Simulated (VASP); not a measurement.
# NiTe2 (Melonite): the relaxed cell at several levels, part 2 of 4

Which functional gives the lattice of NiTe2 (Melonite) as experiment finds it, and is a dearer one worth its cost? LASPH is on for some levels and off for others; the table marks which. The start is a cell from a database of measured crystal structures.

VASP 6.6.1, plane waves and PAW; the level of theory is named at each step.

Still holding for the runs below: The k-mesh is coarse for a metal.

So far. Step 2 (Relaxation with LDA): It ends with a largest force of 0.001 eV/Å and a pressure of 0.01 GPa. The volume lies -6.2 % from that of the database's start, which holds the thermal and zero-point expansion of its experiment. LDA is known to overbind. The conventional cell has a = 3.801 and c = 5.130 Å.

The database entry behind the starting cell differs from later determinations by our own check (c about 0.7 % long), so it need not match the best structure at ambient conditions.

## Step 3: Relaxation with PBEsol

This step: PBEsol, spin-polarised from a ferromagnetic start (one magnetic atom a cell); plane waves and PAW (Ni, Te) (VASP 6.6.1).

PBEsol restores the gradient expansion of exchange and is tuned for the cells of solids.

Input file INCAR:

```
SYSTEM = NiTe2
PREC = Accurate
ENCUT = 520
EDIFF = 1E-06
NELM = 100
ISMEAR = -1
SIGMA = 0.05
LREAL = .FALSE.
ALGO = Normal
GGA = PS
NBANDS = 18
ISPIN = 2
MAGMOM = 1 0 0
LMAXMIX = 4
LORBIT = 11
LWAVE = .FALSE.
LCHARG = .FALSE.
KPAR = 4
IBRION = 2
NSW = 60
ISIF = 3
EDIFFG = -0.01
```

Input file POSCAR:

```
NiTe2
1.0
    3.8610000000      0.0000000000      0.0000000000
   -1.9305000000      3.3437240840      0.0000000000
    0.0000000000      0.0000000000      5.2970000000
Ni Te
1 2
Direct
    0.0000000000      0.0000000000      0.0000000000
    0.3333333333      0.6666666667      0.2500000000
    0.6666666667      0.3333333333      0.7500000000
```

Input file KPOINTS:

```
Automatic mesh
0
Gamma
7 7 4
0 0 0
```

The projector-augmented-wave data sets are Ni and Te (PBE family, release 64).

Run with:

```sh
$ mpirun -np 4 vasp_std
```

What it wrote:

```text
[banner, memory and clock lines left out]
running    4 mpi-ranks, on    1 nodes
 distrk:  each k-point on    1 cores,    4 groups
 distr:  one band on    1 cores,    1 groups

 POSCAR found type information on POSCAR NiTe
 POSCAR found :  2 types and       3 ions
 [... a notice as in an earlier step ...]

 LDA part: xc-table for (Slater+PW92), standard interpolation
 POSCAR, INCAR and KPOINTS ok, starting setup
 FFT: planning ... GRIDC
 FFT: planning ... GRID_SOFT
 FFT: planning ... GRID
 WAVECAR not read
 entering main loop
       N       E                     dE             d eps       ncg     rms          rms(c)
DAV:   1     0.113634974978E+03    0.11363E+03   -0.87400E+03  2016   0.110E+03
DAV:   2    -0.680138550726E+01   -0.12044E+03   -0.11527E+03  2136   0.230E+02
DAV:   3    -0.148866944289E+02   -0.80853E+01   -0.78750E+01  2500   0.661E+01
DAV:   4    -0.150877985361E+02   -0.20110E+00   -0.20045E+00  2550   0.960E+00
DAV:   5    -0.150926144149E+02   -0.48159E-02   -0.48155E-02  2590   0.157E+00    0.155E+01
DAV:   6    -0.204308924608E+02   -0.53383E+01   -0.43239E+01  2180   0.122E+02    0.240E+01
DAV:   7    -0.142655296329E+02    0.61654E+01   -0.10074E+01  2582   0.694E+01    0.644E+00
DAV:   8    -0.140873298431E+02    0.17820E+00   -0.28463E+00  2588   0.307E+01    0.458E+00
DAV:   9    -0.139792794459E+02    0.10805E+00   -0.79628E-01  2512   0.138E+01    0.207E+00
DAV:  10    -0.139816974658E+02   -0.24180E-02   -0.22202E-02  2234   0.104E+00    0.156E+00
DAV:  11    -0.139805119651E+02    0.11855E-02   -0.25355E-03  2570   0.741E-01    0.863E-01
DAV:  12    -0.139802916103E+02    0.22035E-03   -0.84134E-04  2738   0.341E-01    0.383E-01
DAV:  13    -0.139802428373E+02    0.48773E-04   -0.57119E-05  2368   0.644E-02    0.248E-01
DAV:  14    -0.139801680543E+02    0.74783E-04   -0.98308E-05  2488   0.166E-01    0.120E-01
DAV:  15    -0.139801551138E+02    0.12941E-04   -0.27155E-05  3014   0.664E-02    0.457E-02
DAV:  16    -0.139801529668E+02    0.21470E-05   -0.41426E-06  2206   0.242E-02    0.117E-02
DAV:  17    -0.139801527416E+02    0.22516E-06   -0.11173E-06  1118   0.125E-02
   1 F= -.13980153E+02 E0= -.13974934E+02  d E =-.139802E+02  mag=     0.0001
 curvature:   0.00 expect dE= 0.000E+00 dE for cont linesearch  0.000E+00
 trial: gam= 0.00000 g(F)=  0.564E-02 g(S)=  0.965E-01 ort = 0.000E+00 (trialstep = 0.100E+01)
 search vector abs. value=  0.102E+00
 bond charge predicted
       N       E                     dE             d eps       ncg     rms          rms(c)
DAV:   1    -0.155912395633E+02   -0.16111E+01   -0.14994E+01  2192   0.596E+01    0.134E+01
DAV:   2    -0.217495407522E+02   -0.61583E+01   -0.53064E+01  2180   0.138E+02    0.246E+01
DAV:   3    -0.143571504243E+02    0.73924E+01   -0.12040E+01  2444   0.783E+01    0.517E+00
DAV:   4    -0.139955754717E+02    0.36157E+00   -0.22336E+00  2872   0.242E+01    0.231E+00
DAV:   5    -0.139905288266E+02    0.50466E-02   -0.36479E-01  2368   0.617E+00    0.175E+00
DAV:   6    -0.139879451798E+02    0.25836E-02   -0.84539E-03  2900   0.939E-01    0.169E+00
DAV:   7    -0.139863162722E+02    0.16289E-02   -0.16215E-03  2724   0.597E-01    0.126E+00
DAV:   8    -0.139844250670E+02    0.18912E-02   -0.51294E-03  2212   0.133E+00    0.213E-01
DAV:   9    -0.139844095023E+02    0.15565E-04   -0.48785E-04  2856   0.175E-01    0.998E-02
DAV:  10    -0.139844003717E+02    0.91306E-05   -0.85267E-06  2204   0.204E-02    0.618E-02
DAV:  11    -0.139843953361E+02    0.50356E-05   -0.64722E-06  2516   0.231E-02    0.315E-02
DAV:  12    -0.139843942249E+02    0.11112E-05   -0.23814E-06  1940   0.118E-02    0.702E-03
DAV:  13    -0.139843942380E+02   -0.13093E-07   -0.27773E-07  1036   0.756E-03
   2 F= -.13984394E+02 E0= -.13979479E+02  d E =-.424150E-02  mag=    -0.0000
[...]
3 F= -.14007670E+02 E0= -.14002620E+02  d E =-.275173E-01  mag=    -0.0000
[...]
4 F= -.14007667E+02 E0= -.14002620E+02  d E =-.275147E-01  mag=     0.0000
[...]
5 F= -.14008514E+02 E0= -.14003335E+02  d E =-.846834E-03  mag=     0.0000
[...]
6 F= -.14009833E+02 E0= -.14004460E+02  d E =-.216545E-02  mag=    -0.0000
[...]
7 F= -.14009863E+02 E0= -.14004491E+02  d E =-.219548E-02  mag=    -0.0000
[...]
8 F= -.14009865E+02 E0= -.14004493E+02  d E =-.219775E-02  mag=    -0.0000
 curvature:  -1.81 expect dE=-0.122E-03 dE for cont linesearch -0.251E-07
 trial: gam= 0.04777 g(F)=  0.468E-04 g(S)=  0.204E-04 ort =-0.387E-05 (trialstep = 0.155E+01)
 search vector abs. value=  0.693E-04
 bond charge predicted
       N       E                     dE             d eps       ncg     rms          rms(c)
DAV:   1    -0.140101171894E+02   -0.25189E-03   -0.44601E-03  2268   0.749E-01    0.149E-01
DAV:   2    -0.140112021552E+02   -0.10850E-02   -0.73923E-03  2372   0.166E+00    0.351E-01
DAV:   3    -0.140099088572E+02    0.12933E-02   -0.42126E-03  2248   0.128E+00    0.336E-02
DAV:   4    -0.140099062875E+02    0.25697E-05   -0.11685E-04  2120   0.697E-02    0.201E-02
DAV:   5    -0.140099022443E+02    0.40432E-05   -0.99559E-06  2336   0.541E-02    0.919E-03
DAV:   6    -0.140099022175E+02    0.26758E-07   -0.91708E-07  1044   0.130E-02
   9 F= -.14009902E+02 E0= -.14004501E+02  d E =-.370104E-04  mag=     0.0000
 trial-energy change:   -0.000037  1 .order   -0.000051   -0.000104    0.000002
 step:   1.4367(harm=  1.5228)  dis= 0.00171  next Energy=   -14.009902 (dE=-0.371E-04)
 reached required accuracy - stopping structural energy minimisation
```

It took 2 min on 4 MPI ranks of AMD EPYC 7R43, shared host; peak memory 0.93 GiB.

OUTCAR, selected parts (step 3):

```text
The static configuration has the point symmetry D_3d.

 Found     28 irreducible k-points:

   NELECT =      22.0000    total number of electrons

 E-fermi :   8.5134

 spin component 1
 k-point     1 :       0.0000    0.0000    0.0000
  band No.  band energies     occupation
    ...
      4       4.7648      1.00000
      5       4.7648      1.00000
      6       6.3115      1.00000
      7       6.3115      1.00000
      8       6.8249      1.00000
      9       8.8322      0.00170
     10       8.8322      0.00170
     11       9.4318      0.00000
     12       9.4318      0.00000
     13      11.0654      0.00000
    ...

 k-point     2 :       0.1429    0.0000    0.0000
  band No.  band energies     occupation
    ...
      6       6.0741      1.00000
      7       6.2122      1.00000
      8       6.6753      1.00000
      9       7.3752      1.00000
     10       7.9296      0.99999
     11       8.9060      0.00039
     12      10.1439      0.00000
     13      10.7408      0.00000
     14      12.9916      0.00000
     15      14.1737      0.00000
    ...

 k-point     3 :       0.2857    0.0000    0.0000
  band No.  band energies     occupation
    ...
      7       5.9504      1.00000
      8       6.3348      1.00000
      9       6.8554      1.00000
     10       7.0108      1.00000
     11       7.6183      1.00000
     12       9.6684      0.00000
     13      10.5770      0.00000
     14      12.2334      0.00000
     15      14.9769      0.00000
     16      15.1298      0.00000
    ...

 k-point     4 :       0.4286    0.0000    0.0000
  band No.  band energies     occupation
    ...
      7       5.5880      1.00000
      8       5.6633      1.00000
      9       6.5346      1.00000
     10       6.5977      1.00000
     11       6.7956      1.00000
     12       8.6047      0.13880
     13      10.6838      0.00000
     14      11.7803      0.00000
     15      14.4730      0.00000
     16      14.4934      0.00000
    ...

  Total       -0.0086388     -0.0086388      0.0098647      0.0000000      0.0000000      0.0000000
  in kB       -0.2111566     -0.2111566      0.2411199      0.0000000      0.0000000      0.0000000
  external PRESSURE =      -0.0603978 kB  Pullay stress =       0.0000000 kB

  energy-cutoff  :      520.00
  volume of cell :       65.55
      direct lattice vectors                 reciprocal lattice vectors
     3.829911046 -0.000000000 -0.000000000     0.261102670  0.150747697  0.000000000
    -1.914955523  3.316800260  0.000000000     0.000000000  0.301495394 -0.000000000
    -0.000000000  0.000000000  5.160020734     0.000000000 -0.000000000  0.193797671

 POSITION                                       TOTAL-FORCE (eV/Angst)
 -----------------------------------------------------------------------------------
      1.91496      3.31680      0.00000         0.000000     -0.000000     -0.000000
     -0.00000      2.21120      1.29672         0.000000     -0.000000     -0.002137
      1.91496      1.10560      3.86330        -0.000000      0.000000      0.002137
 -----------------------------------------------------------------------------------
    total drift:                               -0.000000      0.000000      0.000000

  FREE ENERGIE OF THE ION-ELECTRON SYSTEM (eV)
  ---------------------------------------------------
  free  energy   TOTEN  =       -14.0099022175 eV

  energy  without entropy=      -13.9990988632  energy(sigma->0) =      -14.00450054

 total charge
# of ion       s       p       d       tot
------------------------------------------
    1        0.451   0.522   8.418   9.390
    2        1.404   1.863   0.069   3.335
    3        1.404   1.863   0.069   3.335
--------------------------------------------------
tot          3.258   4.247   8.555  16.060

 magnetization (x)
# of ion       s       p       d       tot
------------------------------------------
    1        0.000   0.000   0.000   0.000
    2       -0.000  -0.000  -0.000  -0.000
    3       -0.000  -0.000  -0.000  -0.000
--------------------------------------------------
tot          0.000   0.000   0.000   0.000

[... 8 parts as in an earlier step ...]

[... 5 further parts left out ...]
```

LASPH is off, so gradient terms of the non-spherical density inside the spheres are left out; for open d or f shells this can shift gaps and moments. The PAW data sets were made with PBE, which is usual practice but a small mismatch for other functionals.

The steps of the relaxation:

| step | energy less that of the first step (eV) | largest force (eV/Å) | pressure (GPa) | volume (Å³) |
| --- | --- | --- | --- | --- |
| 1 | 0.0000 | 0.2417 | -3.31 | 68.38 |
| 2 | -0.0042 | 0.3596 | 3.40 | 63.83 |
| 3 | -0.0275 | 0.0519 | -0.05 | 65.95 |
| 4 | -0.0275 | 0.0586 | -0.02 | 65.90 |
| 5 | -0.0284 | 0.0512 | 0.01 | 65.81 |
| 6 | -0.0297 | 0.0268 | 0.00 | 65.55 |
| 7 | -0.0297 | 0.0211 | 0.04 | 65.49 |
| 8 | -0.0297 | 0.0220 | 0.03 | 65.50 |
| 9 | -0.0297 | 0.0021 | -0.01 | 65.55 |

| conventional cell, symmetrised | before | after | change |
| --- | --- | --- | --- |
| a (Å) | 3.861 | 3.830 | -0.8 % |
| b (Å) | 3.861 | 3.830 | -0.8 % |
| c (Å) | 5.297 | 5.160 | -2.6 % |
| volume (Å³/atom) | 22.79 | 21.85 | -4.1 % |

The relaxed structure:

```xyz
3
Lattice="3.8299 0.0000 0.0000 -1.9150 3.3168 0.0000 0.0000 0.0000 5.1600" Properties=species:S:1:pos:R:3 pbc="T T T"
Ni    0.0000    0.0000    0.0000
Te    0.0000    2.2112    1.2967
Te    1.9150    1.1056    3.8633
```

Numbers from this step:

```
free energy (TOTEN)             : -14.01 eV
energy at zero smearing         : -14.00 eV
Fermi energy                    : 8.513 eV
pressure                        : -0.006040 GPa
SCF cycles over all ionic steps : 78
```

It ends at 21.85 Å³/atom, -4.1 % from the start, with -0.01 GPa left. The conventional cell has a = 3.830 and c = 5.160 Å.

## Step 4: Relaxation with r2SCAN

This step: r2SCAN, spin-polarised from a ferromagnetic start (one magnetic atom a cell); plane waves and PAW (Ni, Te) (VASP 6.6.1).

r2SCAN adds the kinetic-energy density, costs more than a GGA and is run with LASPH.

Edit INCAR of step 3 so:

```diff
@@ -9,3 +9,4 @@
 ALGO = Normal
-GGA = PS
+METAGGA = R2SCAN
+LASPH = .TRUE.
 NBANDS = 18
```

POSCAR is that of step 3.

KPOINTS is that of step 3.

Run with:

```sh
$ mpirun -np 4 vasp_std
```

What it wrote:

```text
[banner, memory and clock lines left out]
running    4 mpi-ranks, on    1 nodes
[...]
[... a notice as in an earlier step ...]

 LDA part: xc-table for (None), standard interpolation
 POSCAR, INCAR and KPOINTS ok, starting setup
[...]
entering main loop
       N       E                     dE             d eps       ncg     rms          rms(c)
DAV:   1     0.650466269615E+02    0.65047E+02   -0.90400E+03  2016   0.114E+03
DAV:   2    -0.590534156827E+02   -0.12410E+03   -0.11895E+03  2140   0.238E+02
DAV:   3    -0.673100958820E+02   -0.82567E+01   -0.80503E+01  2464   0.690E+01
DAV:   4    -0.674983744671E+02   -0.18828E+00   -0.18765E+00  2486   0.962E+00
[...]
DAV:  14    -0.634962565242E+02    0.23261E-04   -0.70561E-05  2894   0.126E-01    0.229E-02
DAV:  15    -0.634962558541E+02    0.67007E-06   -0.15506E-05  3050   0.458E-02    0.652E-03
DAV:  16    -0.634962563776E+02   -0.52351E-06   -0.11389E-06  1112   0.130E-02
   1 F= -.63496256E+02 E0= -.63491228E+02  d E =-.634963E+02  mag=     0.0004
[...]
4 F= -.63500750E+02 E0= -.63496036E+02  d E =-.449392E-02  mag=     0.0000
   5 F= -.63503385E+02 E0= -.63498801E+02  d E =-.263506E-02  mag=    -0.0000
   6 F= -.63504290E+02 E0= -.63499815E+02  d E =-.353969E-02  mag=    -0.0000
   7 F= -.63505145E+02 E0= -.63500645E+02  d E =-.854678E-03  mag=    -0.0000
   8 F= -.63505390E+02 E0= -.63500872E+02  d E =-.109995E-02  mag=    -0.0000
   9 F= -.63505929E+02 E0= -.63501423E+02  d E =-.538628E-03  mag=    -0.0000
  10 F= -.63505948E+02 E0= -.63501449E+02  d E =-.558557E-03  mag=    -0.0000
  11 F= -.63506064E+02 E0= -.63501590E+02  d E =-.115923E-03  mag=     0.0000
  12 F= -.63506164E+02 E0= -.63501732E+02  d E =-.215624E-03  mag=    -0.0000
  13 F= -.63506048E+02 E0= -.63501700E+02  d E =-.995201E-04  mag=    -0.0000
  14 F= -.63506175E+02 E0= -.63501768E+02  d E =-.226293E-03  mag=    -0.0000
  15 F= -.63506176E+02 E0= -.63501762E+02  d E =-.227441E-03  mag=    -0.0000
  16 F= -.63506176E+02 E0= -.63501765E+02  d E =-.227457E-03  mag=    -0.0000
  17 F= -.63506198E+02 E0= -.63501801E+02  d E =-.220893E-04  mag=     0.0000
 trial-energy change:   -0.000022  1 .order   -0.000028   -0.000091    0.000036
 step:   0.8311(harm=  0.9050)  dis= 0.00132  next Energy=   -63.506204 (dE=-0.284E-04)
 reached required accuracy - stopping structural energy minimisation
```

It took 13 min on 4 MPI ranks; peak memory 1 GiB; 51 min of CPU time.

OUTCAR, selected parts (step 4):

```text
  Total        0.0279257      0.0279257     -0.0019349      0.0000000      0.0000000      0.0000000
  in kB        0.6445998      0.6445998     -0.0446623      0.0000000      0.0000000      0.0000000
  external PRESSURE =       0.4148458 kB  Pullay stress =       0.0000000 kB

 POSITION                                       TOTAL-FORCE (eV/Angst)
 -----------------------------------------------------------------------------------
     -1.92766      3.33880      5.39230        -0.000000     -0.000000      0.000000
     -0.00000      2.22587      1.30454        -0.000000      0.000000      0.006719
      1.92766      1.11293      4.08776         0.000000     -0.000000     -0.006719
 -----------------------------------------------------------------------------------
    total drift:                               -0.000000      0.000000     -0.000000

  FREE ENERGIE OF THE ION-ELECTRON SYSTEM (eV)
  ---------------------------------------------------
  free  energy   TOTEN  =       -63.5061980327 eV

  energy  without entropy=      -63.4974043445  energy(sigma->0) =      -63.50180119

 magnetization (x)
# of ion       s       p       d       tot
------------------------------------------
    1        0.000   0.000   0.000   0.000
    2       -0.000   0.000  -0.000   0.000
    3       -0.000   0.000  -0.000   0.000
--------------------------------------------------
tot          0.000   0.000   0.000   0.000

[... 2 parts as in an earlier step ...]

[... 2 further parts left out ...]
[key lines of the parts left out:]
E-fermi :   7.7918
```

The bonds form layers, held to each other by dispersion, which r2SCAN holds only at short range, so the spacing between them may come out too wide.

The steps of the relaxation:

| step | energy less that of the first step (eV) | largest force (eV/Å) | pressure (GPa) | volume (Å³) |
| --- | --- | --- | --- | --- |
| 1 | 0.0000 | 0.2601 | -0.25 | 68.38 |
| 2 | -0.0043 | 0.1054 | 0.33 | 68.03 |
| 3 | -0.0042 | 0.0161 | 0.91 | 67.84 |
| 4 | -0.0045 | 0.0577 | 0.84 | 67.93 |
| 5 | -0.0071 | 0.0137 | 0.49 | 68.43 |
| 6 | -0.0080 | 0.0316 | 0.17 | 68.95 |
| 7 | -0.0089 | 0.0109 | -0.06 | 69.16 |
| 8 | -0.0091 | 0.0480 | -0.25 | 69.34 |
| 9 | -0.0097 | 0.0334 | 0.00 | 69.18 |
| 10 | -0.0097 | 0.0311 | 0.11 | 69.15 |
| 11 | -0.0098 | 0.0271 | 0.05 | 69.24 |
| 12 | -0.0099 | 0.0213 | 0.00 | 69.38 |
| 13 | -0.0098 | 0.0100 | -0.09 | 69.66 |
| 14 | -0.0099 | 0.0175 | -0.05 | 69.47 |
| 15 | -0.0099 | 0.0191 | -0.01 | 69.44 |
| 16 | -0.0099 | 0.0183 | -0.05 | 69.45 |
| 17 | -0.0099 | 0.0067 | 0.04 | 69.41 |

| conventional cell, symmetrised | before | after | change |
| --- | --- | --- | --- |
| a (Å) | 3.861 | 3.855 | -0.1 % |
| b (Å) | 3.861 | 3.855 | -0.1 % |
| c (Å) | 5.297 | 5.392 | +1.8 % |
| volume (Å³/atom) | 22.79 | 23.14 | +1.5 % |

The atoms that moved most (Å, as changes of fractional coordinates times the final cell):

| atom | dx | dy | dz | length |
| --- | --- | --- | --- | --- |
| Te2 | 0.000 | 0.000 | -0.044 | 0.044 |
| Te3 | 0.000 | 0.000 | 0.044 | 0.044 |

The relaxed structure:

```xyz
3
Lattice="3.8553 0.0000 0.0000 -1.9277 3.3388 0.0000 0.0000 0.0000 5.3923" Properties=species:S:1:pos:R:3 pbc="T T T"
Ni    0.0000    0.0000    0.0000
Te    0.0000    2.2259    1.3045
Te    1.9277    1.1129    4.0878
```

It ends at 23.14 Å³/atom, +1.5 % from the start, with 0.04 GPa left. The conventional cell has a = 3.855 and c = 5.392 Å.

(Continued in part 3 of 4.)

[Lines on the potential files, build, host, timing and source positions are cut from VASP's logs without a mark.]

[Logs are printed without paths, hosts, clocks, repeated set-up lines and the standing remarks that a program may print on its own settings, such as how far it seeks lower states.]

[Hosts, paths, dates, database ids (printed as entryN), source tags and the programs' standing remarks are cut or masked in the printed files.]

[A measured line is paired with the nearest computed mode of its activity, which favours agreement.]

[In band tables of VASP the shares of atoms and orbitals are scaled to a sum of 1 inside the atoms' spheres.]
